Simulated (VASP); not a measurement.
## Moments of RbCo2Se2 against U

How do the moments of RbCo2Se2 change with U? The starting structure is a cell with measured lattice constants from the literature and the atomic positions of a computed structure of the Materials Project. The reference starts from ferromagnetic moments.

Program: VASP 6.6.1. Level of theory: Kohn-Sham DFT with plane waves and PAW; PBEsol, PBEsol+U (Co d 1 eV), PBEsol+U (Co d 2 eV) and PBEsol+U (Co d 4 eV). Results are calculated unless marked as measured.

## (1) The structure

It takes space group I4/mmm (No. 139, tetragonal). The conventional cell has a = 3.870 Å, b = 3.870 Å, c = 13.876 Å, α = 90.00°, β = 90.00°, γ = 90.00°. Rb has 8 Se at 3.49 Å and 4 Rb at 3.87 Å nearest. Nearest to Se lie 4 Co at 2.33 Å and 4 Rb at 3.49 Å. Nearest to Co lie 4 Se at 2.33 Å. Farther neighbours and most contacts between anions are not listed.

Coordinates:

```cif
data_structure
_symmetry_space_group_name_H-M 'I4/mmm'
_symmetry_Int_Tables_number 139
_cell_length_a 3.8700
_cell_length_b 3.8700
_cell_length_c 13.8760
_cell_angle_alpha 90.000
_cell_angle_beta 90.000
_cell_angle_gamma 90.000
_cell_volume 207.82
loop_
_atom_site_label
_atom_site_type_symbol
_atom_site_symmetry_multiplicity
_atom_site_Wyckoff_symbol
_atom_site_fract_x
_atom_site_fract_y
_atom_site_fract_z
_atom_site_occupancy
Rb1 Rb 2 a 0.00000 0.00000 0.00000 1
Se1 Se 4 e 0.50000 0.50000 0.15591 1
Co1 Co 4 d 0.50000 0.00000 0.25000 1
```

## (2) Run with PBEsol

PBEsol restores the gradient expansion of exchange and is tuned for the cells of solids.

Input file INCAR:

```
SYSTEM = RbCo2Se2
PREC = Accurate
ENCUT = 400
EDIFF = 1E-07
NELM = 200
ISMEAR = 1
SIGMA = 0.15
LREAL = .FALSE.
ALGO = Normal
GGA = PS
NBANDS = 31
ISPIN = 2
MAGMOM = 0 0 0 2.4 2.4
LMAXMIX = 4
LORBIT = 11
LWAVE = .FALSE.
LCHARG = .FALSE.
KPAR = 8
LASPH = .TRUE.
```

Input file POSCAR:

```
RbCo2Se2
1.0
   -1.9350000000      1.9350000000      6.9380000000
    1.9350000000     -1.9350000000      6.9380000000
    1.9350000000      1.9350000000     -6.9380000000
Rb Se Co
1 2 2
Direct
    0.0000000000      0.0000000000      0.0000000000
    0.6559150000      0.6559150000      0.0000000000
    0.3440850000      0.3440850000      0.0000000000
    0.2500000000      0.7500000000      0.5000000000
    0.7500000000      0.2500000000      0.5000000000
```

Input file KPOINTS:

```
Automatic mesh
0
Gamma
10 10 10
0 0 0
```

Potentials, in the order of the species: Rb_sv, Se and Co (PBE family, release 64).

Run with:

```
$ mpirun -np 8 vasp_std
```

What it wrote:

```text
[banner, memory and clock lines left out]
running    8 mpi-ranks, on    1 nodes
 distrk:  each k-point on    1 cores,    8 groups
 distr:  one band on    1 cores,    1 groups

 POSCAR found type information on POSCAR RbSeCo
 POSCAR found :  3 types and       5 ions
|                                                                             |
|           W    W    AA    RRRRR   N    N  II  N    N   GGGG   !!!           |
|           W    W   A  A   R    R  NN   N  II  NN   N  G    G  !!!           |
|           W    W  A    A  R    R  N N  N  II  N N  N  G       !!!           |
|           W WW W  AAAAAA  RRRRR   N  N N  II  N  N N  G  GGG   !            |
|           WW  WW  A    A  R   R   N   NN  II  N   NN  G    G                |
|           W    W  A    A  R    R  N    N  II  N    N   GGGG   !!!           |
|                                                                             |
|     For optimal performance we recommend to set                             |
|       NCORE = 2 up to number-of-cores-per-socket                            |
|     NCORE specifies how many cores store one orbital (NPAR=cpu/NCORE).      |
|     This setting can greatly improve the performance of VASP for DFT.       |
|     The default, NCORE=1 might be grossly inefficient on modern             |
|     multi-core architectures or massively parallel machines. Do your        |
|     Unfortunately you need to use the default for GW and RPA                |
|     calculations (for HF NCORE is supported but not extensively tested      |
|     yet).                                                                   |
|                                                                             |

|                                                                             |
|               ----> ADVICE to this user running VASP <----                  |
|                                                                             |
|     You enforced a specific xc type in the INCAR file but a different       |
|     [... a line on the potential file left out ...]
|     I HOPE YOU KNOW WHAT YOU ARE DOING!                                     |
|                                                                             |

 LDA part: xc-table for (Slater+PW92), standard interpolation
 POSCAR, INCAR and KPOINTS ok, starting setup
 FFT: planning ... GRIDC
 FFT: planning ... GRID_SOFT
 FFT: planning ... GRID
 WAVECAR not read
 entering main loop
       N       E                     dE             d eps       ncg     rms          rms(c)
DAV:   1     0.257875220106E+03    0.25788E+03   -0.14012E+04 12648   0.102E+03
DAV:   2    -0.588095313668E+01   -0.26376E+03   -0.24838E+03 13334   0.260E+02
DAV:   3    -0.278940688597E+02   -0.22013E+02   -0.21543E+02 15778   0.876E+01
DAV:   4    -0.285867938285E+02   -0.69272E+00   -0.69004E+00 19956   0.155E+01
DAV:   5    -0.286030383750E+02   -0.16245E-01   -0.16240E-01 17172   0.181E+00    0.164E+01
DAV:   6    -0.312981499058E+02   -0.26951E+01   -0.29722E+01 15475   0.714E+01    0.238E+01
DAV:   7    -0.265238491687E+02    0.47743E+01   -0.14512E+01 15839   0.570E+01    0.495E+00
DAV:   8    -0.266710469689E+02   -0.14720E+00   -0.14198E+00 17395   0.660E+00    0.275E+00
DAV:   9    -0.266628048827E+02    0.82421E-02   -0.12060E-01 18786   0.317E+00    0.728E-01
DAV:  10    -0.266652452036E+02   -0.24403E-02   -0.14998E-02 18029   0.709E-01    0.357E-01
DAV:  11    -0.266652221511E+02    0.23052E-04   -0.23621E-03 18287   0.351E-01    0.211E-01
DAV:  12    -0.266651513277E+02    0.70823E-04   -0.32580E-04 17646   0.115E-01    0.831E-02
DAV:  13    -0.266651927965E+02   -0.41469E-04   -0.73005E-05 17342   0.822E-02    0.406E-02
DAV:  14    -0.266652127249E+02   -0.19928E-04   -0.18945E-05 15719   0.268E-02    0.164E-02
DAV:  15    -0.266652136559E+02   -0.93091E-06   -0.47896E-06 16959   0.157E-02    0.610E-03
DAV:  16    -0.266652139119E+02   -0.25607E-06   -0.59669E-07 15998   0.465E-03    0.227E-03
DAV:  17    -0.266652139253E+02   -0.13382E-07   -0.83272E-08 11776   0.215E-03
   1 F= -.26665214E+02 E0= -.26665438E+02  d E =0.671930E-03  mag=     1.9874
```

The job ended after 2.4 min (8 MPI ranks of Intel Xeon Platinum 8488C (Sapphire Rapids), shared host; peak memory 5.5 GiB).

The logs omit lines about the potential files and the build; timing stands in the text.

OUTCAR, selected parts (step 2):

```text
ion  position               nearest neighbor table
   1  0.000  0.000  0.000-   2 3.49   2 3.49   3 3.49   2 3.49   3 3.49   3 3.49   2 3.49   3 3.49
                             4 3.97   4 3.97   5 3.97   5 3.97   5 3.97   4 3.97   4 3.97   5 3.97
   2  0.656  0.656  0.000-   4 2.33   5 2.33   4 2.33   5 2.33   1 3.49   1 3.49   1 3.49   1 3.49

  LATTYP: Found a body centered tetragonal cell.
 ALAT       =     3.8700000000
 C/A-ratio  =     3.5855297158

 Subroutine GETGRP returns: Found 16 space group operations
 (whereof 16 operations were pure point group operations)

The static configuration has the point symmetry D_4h.

 Found    102 irreducible k-points:

   k-points           NKPTS =    102   k-points in BZ     NKDIM =    102   number of bands    NBANDS=     31

   dimension x,y,z NGX =    50 NGY =   50 NGZ =   50
   dimension x,y,z NGXF=   100 NGYF=  100 NGZF=  100

   ENCUT  =  400.0 eV  29.40 Ry    5.42 a.u.  12.16 12.16 12.16*2*pi/ulx,y,z

   NELECT =      39.0000    total number of electrons

 k-points in reciprocal lattice and weights: Automatic mesh
   0.00000000  0.00000000  0.00000000       0.001
   0.10000000 -0.00000000  0.00000000       0.008
   0.20000000 -0.00000000  0.00000000       0.008
   0.30000000  0.00000000 -0.00000000       0.008
   0.40000000 -0.00000000  0.00000000       0.008
   0.50000000  0.00000000 -0.00000000       0.004
   0.10000000  0.10000000  0.00000000       0.008
   0.20000000  0.10000000  0.00000000       0.016
   0.30000000  0.10000000  0.00000000       0.016
[...]
-0.40000000 -0.40000000  0.40000000       0.002
   0.50000000  0.50000000  0.50000000       0.001

 average (electrostatic) potential at core
       1 -34.8350       2 -54.0719       3 -54.0719       4 -83.1861       5 -83.1861

 E-fermi :   4.9973

 spin component 1
 k-point     1 :       0.0000    0.0000    0.0000
  band No.  band energies     occupation
    ...
     15       3.3775      1.00000
     16       3.8412      1.00000
     17       4.0563      1.00000
     18       4.0563      1.00000
     19       4.2502      1.00000
     20       5.4609     -0.00006
     21       6.0505     -0.00000
     22       6.0505     -0.00000
     23       6.3179     -0.00000
     24       7.6298     -0.00000
    ...

 k-point     2 :       0.1000   -0.0000    0.0000
  band No.  band energies     occupation
    ...
     15       3.3837      1.00000
     16       3.7885      1.00000
     17       3.8912      1.00000
     18       3.9181      1.00000
     19       4.3823      1.00000
     20       5.3806     -0.00090
     21       5.5901     -0.00000
     22       6.0135     -0.00000
     23       6.8560     -0.00000
     24       7.9605     -0.00000
    ...

 k-point     3 :       0.2000   -0.0000    0.0000
  band No.  band energies     occupation
    ...
     15       3.3947      1.00000
     16       3.6369      1.00000
     17       3.6466      1.00000
     18       3.6858      1.00000
     19       4.5996      1.00057
     20       5.0301      0.31982
     21       5.3918     -0.00064
     22       5.9125     -0.00000
     23       7.5305     -0.00000
     24       8.3837      0.00000
    ...

 k-point     4 :       0.3000    0.0000   -0.0000
  band No.  band energies     occupation
    ...
     16       3.4067      1.00000
     17       3.4221      1.00000
     18       3.4826      1.00000
     19       4.8465      1.02571
     20       4.8554      1.01864
     21       5.2469     -0.02015
     22       5.7687     -0.00000
     23       8.2233      0.00000
     24       8.3232      0.00000
     25       8.7111      0.00000
    ...

 k-point     5 :       0.4000   -0.0000    0.0000
  band No.  band energies     occupation
    ...
     15       3.0896      1.00000
     16       3.1795      1.00000
     17       3.2991      1.00000
     18       3.3503      1.00000
     19       4.8664      1.00634
     20       5.1143      0.01521
     21       5.1236     -0.00004
     22       5.5993     -0.00000
     23       7.9052     -0.00000
     24       8.6670      0.00000
    ...

 k-point     6 :       0.5000    0.0000   -0.0000
  band No.  band energies     occupation
    ...
     15       3.0160      1.00000
     16       3.0164      1.00000
     17       3.2667      1.00000
     18       3.2891      1.00000
     19       4.9639      0.68345
     20       5.0027      0.46989
     21       5.3166     -0.00516
     22       5.4487     -0.00009
     23       7.7037     -0.00000
     24       8.7470      0.00000
    ...

  Total       -1.6961440     -1.6961440     -1.5698763      0.0000000      0.0000000     -0.0000000
  in kB      -26.1527329    -26.1527329    -24.2058200      0.0000000      0.0000000     -0.0000000
  external PRESSURE =     -25.5037619 kB  Pullay stress =       0.0000000 kB

  energy-cutoff  :      400.00
  volume of cell :      103.91
      direct lattice vectors                 reciprocal lattice vectors
    -1.935000000  1.935000000  6.938000000     0.000000000  0.258397933  0.072066878
     1.935000000 -1.935000000  6.938000000     0.258397933  0.000000000  0.072066878
     1.935000000  1.935000000 -6.938000000     0.258397933  0.258397933  0.000000000

 POSITION                                       TOTAL-FORCE (eV/Angst)
 -----------------------------------------------------------------------------------
      0.00000      0.00000      0.00000         0.000000      0.000000      0.000000
      0.00000      0.00000      9.10148        -0.000000     -0.000000      0.192078
      0.00000      0.00000      4.77452         0.000000      0.000000     -0.192078
      1.93500      0.00000      3.46900         0.000000      0.000000     -0.000000
      0.00000      1.93500      3.46900         0.000000      0.000000      0.000000
 -----------------------------------------------------------------------------------
    total drift:                               -0.000000      0.000000      0.000000

  FREE ENERGIE OF THE ION-ELECTRON SYSTEM (eV)
  ---------------------------------------------------
  free  energy   TOTEN  =       -26.6652139253 eV

  energy  without entropy=      -26.6658858549  energy(sigma->0) =      -26.66543790

 total charge
# of ion       s       p       d       tot
------------------------------------------
    1        1.941   5.343   0.041   7.324
    2        1.439   2.362   0.095   3.896
    3        1.439   2.362   0.095   3.896
    4        0.386   0.464   7.447   8.297
    5        0.386   0.464   7.447   8.297
--------------------------------------------------
tot          5.590  10.995  15.124  31.709

 magnetization (x)
# of ion       s       p       d       tot
------------------------------------------
    1        0.003   0.002   0.004   0.009
    2        0.003   0.041  -0.000   0.044
    3        0.003   0.041  -0.000   0.044
    4        0.007   0.011   0.858   0.877
    5        0.007   0.011   0.858   0.877
--------------------------------------------------
tot          0.024   0.108   1.720   1.852

[... 6 further parts left out ...]
```

The PAW data sets were made with PBE, which is usual practice but a small mismatch for other functionals. At this level the cell is under a tension of 2.6 GPa, so at these settings it is away from equilibrium.

PBEsol: the moments inside the Co spheres have a mean size of 0.88 μB, and the cell carries 1.99 μB, with no gap.

## (3) Run with PBEsol+U (Co d 1 eV)

The U is chosen by hand, not computed for this crystal, and pushes the named shell towards whole occupations. Against step 2 the input has LDAU = .TRUE., LDAUTYPE = 2, LDAUL = -1 -1 2, LDAUU = 0 0 1, LDAUJ = 0 0 0 and LDAUPRINT = 1.

INCAR: that of step 2 with these lines changed.

```diff
@@ -13,2 +13,9 @@
 MAGMOM = 0 0 0 2.4 2.4
+LDAU = .TRUE.
+LDAUTYPE = 2
+LDAUL = -1 -1 2
+LDAUU = 0 0 1
+LDAUJ = 0 0 0
+LDAUPRINT = 1
+LASPH = .TRUE.
 LMAXMIX = 4
@@ -18,2 +25 @@
 KPAR = 8
-LASPH = .TRUE.
```

POSCAR is that of step 2.

KPOINTS is that of step 2.

Run with:

```
$ mpirun -np 8 vasp_std
```

What it wrote:

```text
[banner, memory and clock lines left out]
running    8 mpi-ranks, on    1 nodes
[...]
[... a notice as in an earlier step ...]

 [... a notice as in an earlier step ...]

 LDA part: xc-table for (Slater+PW92), standard interpolation
 POSCAR, INCAR and KPOINTS ok, starting setup
[...]
entering main loop
       N       E                     dE             d eps       ncg     rms          rms(c)
DAV:   1     0.259532475911E+03    0.25953E+03   -0.14049E+04 12648   0.102E+03
DAV:   2    -0.390761327332E+01   -0.26344E+03   -0.24809E+03 13362   0.260E+02
DAV:   3    -0.261024621888E+02   -0.22195E+02   -0.21717E+02 15686   0.884E+01
DAV:   4    -0.267904577926E+02   -0.68800E+00   -0.68535E+00 19926   0.154E+01
[...]
DAV:  16    -0.249015194811E+02   -0.82858E-05   -0.16531E-05 18142   0.276E-02    0.104E-02
DAV:  17    -0.249015207127E+02   -0.12316E-05   -0.28997E-06 19391   0.135E-02    0.390E-03
DAV:  18    -0.249015207717E+02   -0.58962E-07   -0.53837E-07 16037   0.614E-03
   1 F= -.24901521E+02 E0= -.24901414E+02  d E =-.318901E-03  mag=     2.3147
```

Elapsed: 3.3 min, on 8 MPI ranks; peak memory 5.5 GiB; 27 min of CPU time.

OUTCAR, selected parts (step 3):

```text
  Total       -1.6368361     -1.6368361     -1.6632365      0.0000000     -0.0000000      0.0000000
  in kB      -25.2382688    -25.2382688    -25.6453335      0.0000000     -0.0000000      0.0000000
  external PRESSURE =     -25.3739570 kB  Pullay stress =       0.0000000 kB

 POSITION                                       TOTAL-FORCE (eV/Angst)
 -----------------------------------------------------------------------------------
      0.00000      0.00000      0.00000         0.000000      0.000000      0.000000
      0.00000      0.00000      9.10148        -0.000000     -0.000000      0.237849
      0.00000      0.00000      4.77452         0.000000      0.000000     -0.237849
      1.93500      0.00000      3.46900         0.000000      0.000000      0.000000
      0.00000      1.93500      3.46900         0.000000      0.000000     -0.000000
 -----------------------------------------------------------------------------------
    total drift:                               -0.000000      0.000000      0.000000

  FREE ENERGIE OF THE ION-ELECTRON SYSTEM (eV)
  ---------------------------------------------------
  free  energy   TOTEN  =       -24.9015207717 eV

  energy  without entropy=      -24.9012018710  energy(sigma->0) =      -24.90141447

 magnetization (x)
# of ion       s       p       d       tot
------------------------------------------
    1        0.003   0.002   0.004   0.010
    2        0.004   0.043  -0.001   0.046
    3        0.004   0.043  -0.001   0.046
    4        0.008   0.013   1.021   1.042
    5        0.008   0.013   1.021   1.042
--------------------------------------------------
tot          0.026   0.114   2.045   2.185

[... 2 parts as in an earlier step ...]

[... 1 further part left out ...]
[key lines of the parts left out:]
E-fermi :   4.8762
```

PBEsol+U (Co d 1 eV): the moments inside the Co spheres have a mean size of 1.04 μB, and the cell carries 2.31 μB, with no gap.

## (4) Run with PBEsol+U (Co d 2 eV)

Against step 2 the input has LDAU = .TRUE., LDAUTYPE = 2, LDAUL = -1 -1 2, LDAUU = 0 0 2, LDAUJ = 0 0 0 and LDAUPRINT = 1.

INCAR: that of step 3 with these lines changed.

```diff
@@ -16,3 +16,3 @@
 LDAUL = -1 -1 2
-LDAUU = 0 0 1
+LDAUU = 0 0 2
 LDAUJ = 0 0 0
```

POSCAR is that of step 3.

KPOINTS is that of step 3.

Run with:

```
$ mpirun -np 8 vasp_std
```

What it wrote:

```text
[... set-up lines as in an earlier step ...]
 entering main loop
       N       E                     dE             d eps       ncg     rms          rms(c)
DAV:   1     0.261096463471E+03    0.26110E+03   -0.14086E+04 12648   0.102E+03
DAV:   2    -0.199757734972E+01   -0.26309E+03   -0.24777E+03 13376   0.260E+02
DAV:   3    -0.243984126244E+02   -0.22401E+02   -0.21923E+02 15610   0.893E+01
DAV:   4    -0.250797712379E+02   -0.68136E+00   -0.67890E+00 19891   0.153E+01
[...]
DAV:  17    -0.233090443849E+02   -0.76758E-06   -0.22678E-06 18824   0.128E-02    0.317E-03
DAV:  18    -0.233090445849E+02   -0.20000E-06   -0.52424E-07 16613   0.586E-03    0.114E-03
DAV:  19    -0.233090446330E+02   -0.48139E-07   -0.65479E-08  8974   0.186E-03
   1 F= -.23309045E+02 E0= -.23309758E+02  d E =0.214137E-02  mag=     4.0303
```

Wall time 3.4 min (8 MPI ranks); peak memory 5.5 GiB.

[end of part 1 of 2]

[Lines on the potential files, build, host, timing and source positions are cut from VASP's logs without a mark.]

[Logs are printed without paths, hosts, clocks, repeated set-up lines and the standing remarks that a program may print on its own settings, such as how far it seeks lower states.]

[Hosts, paths, dates, database ids (printed as entryN), source tags and the programs' standing remarks are cut or masked in the printed files.]
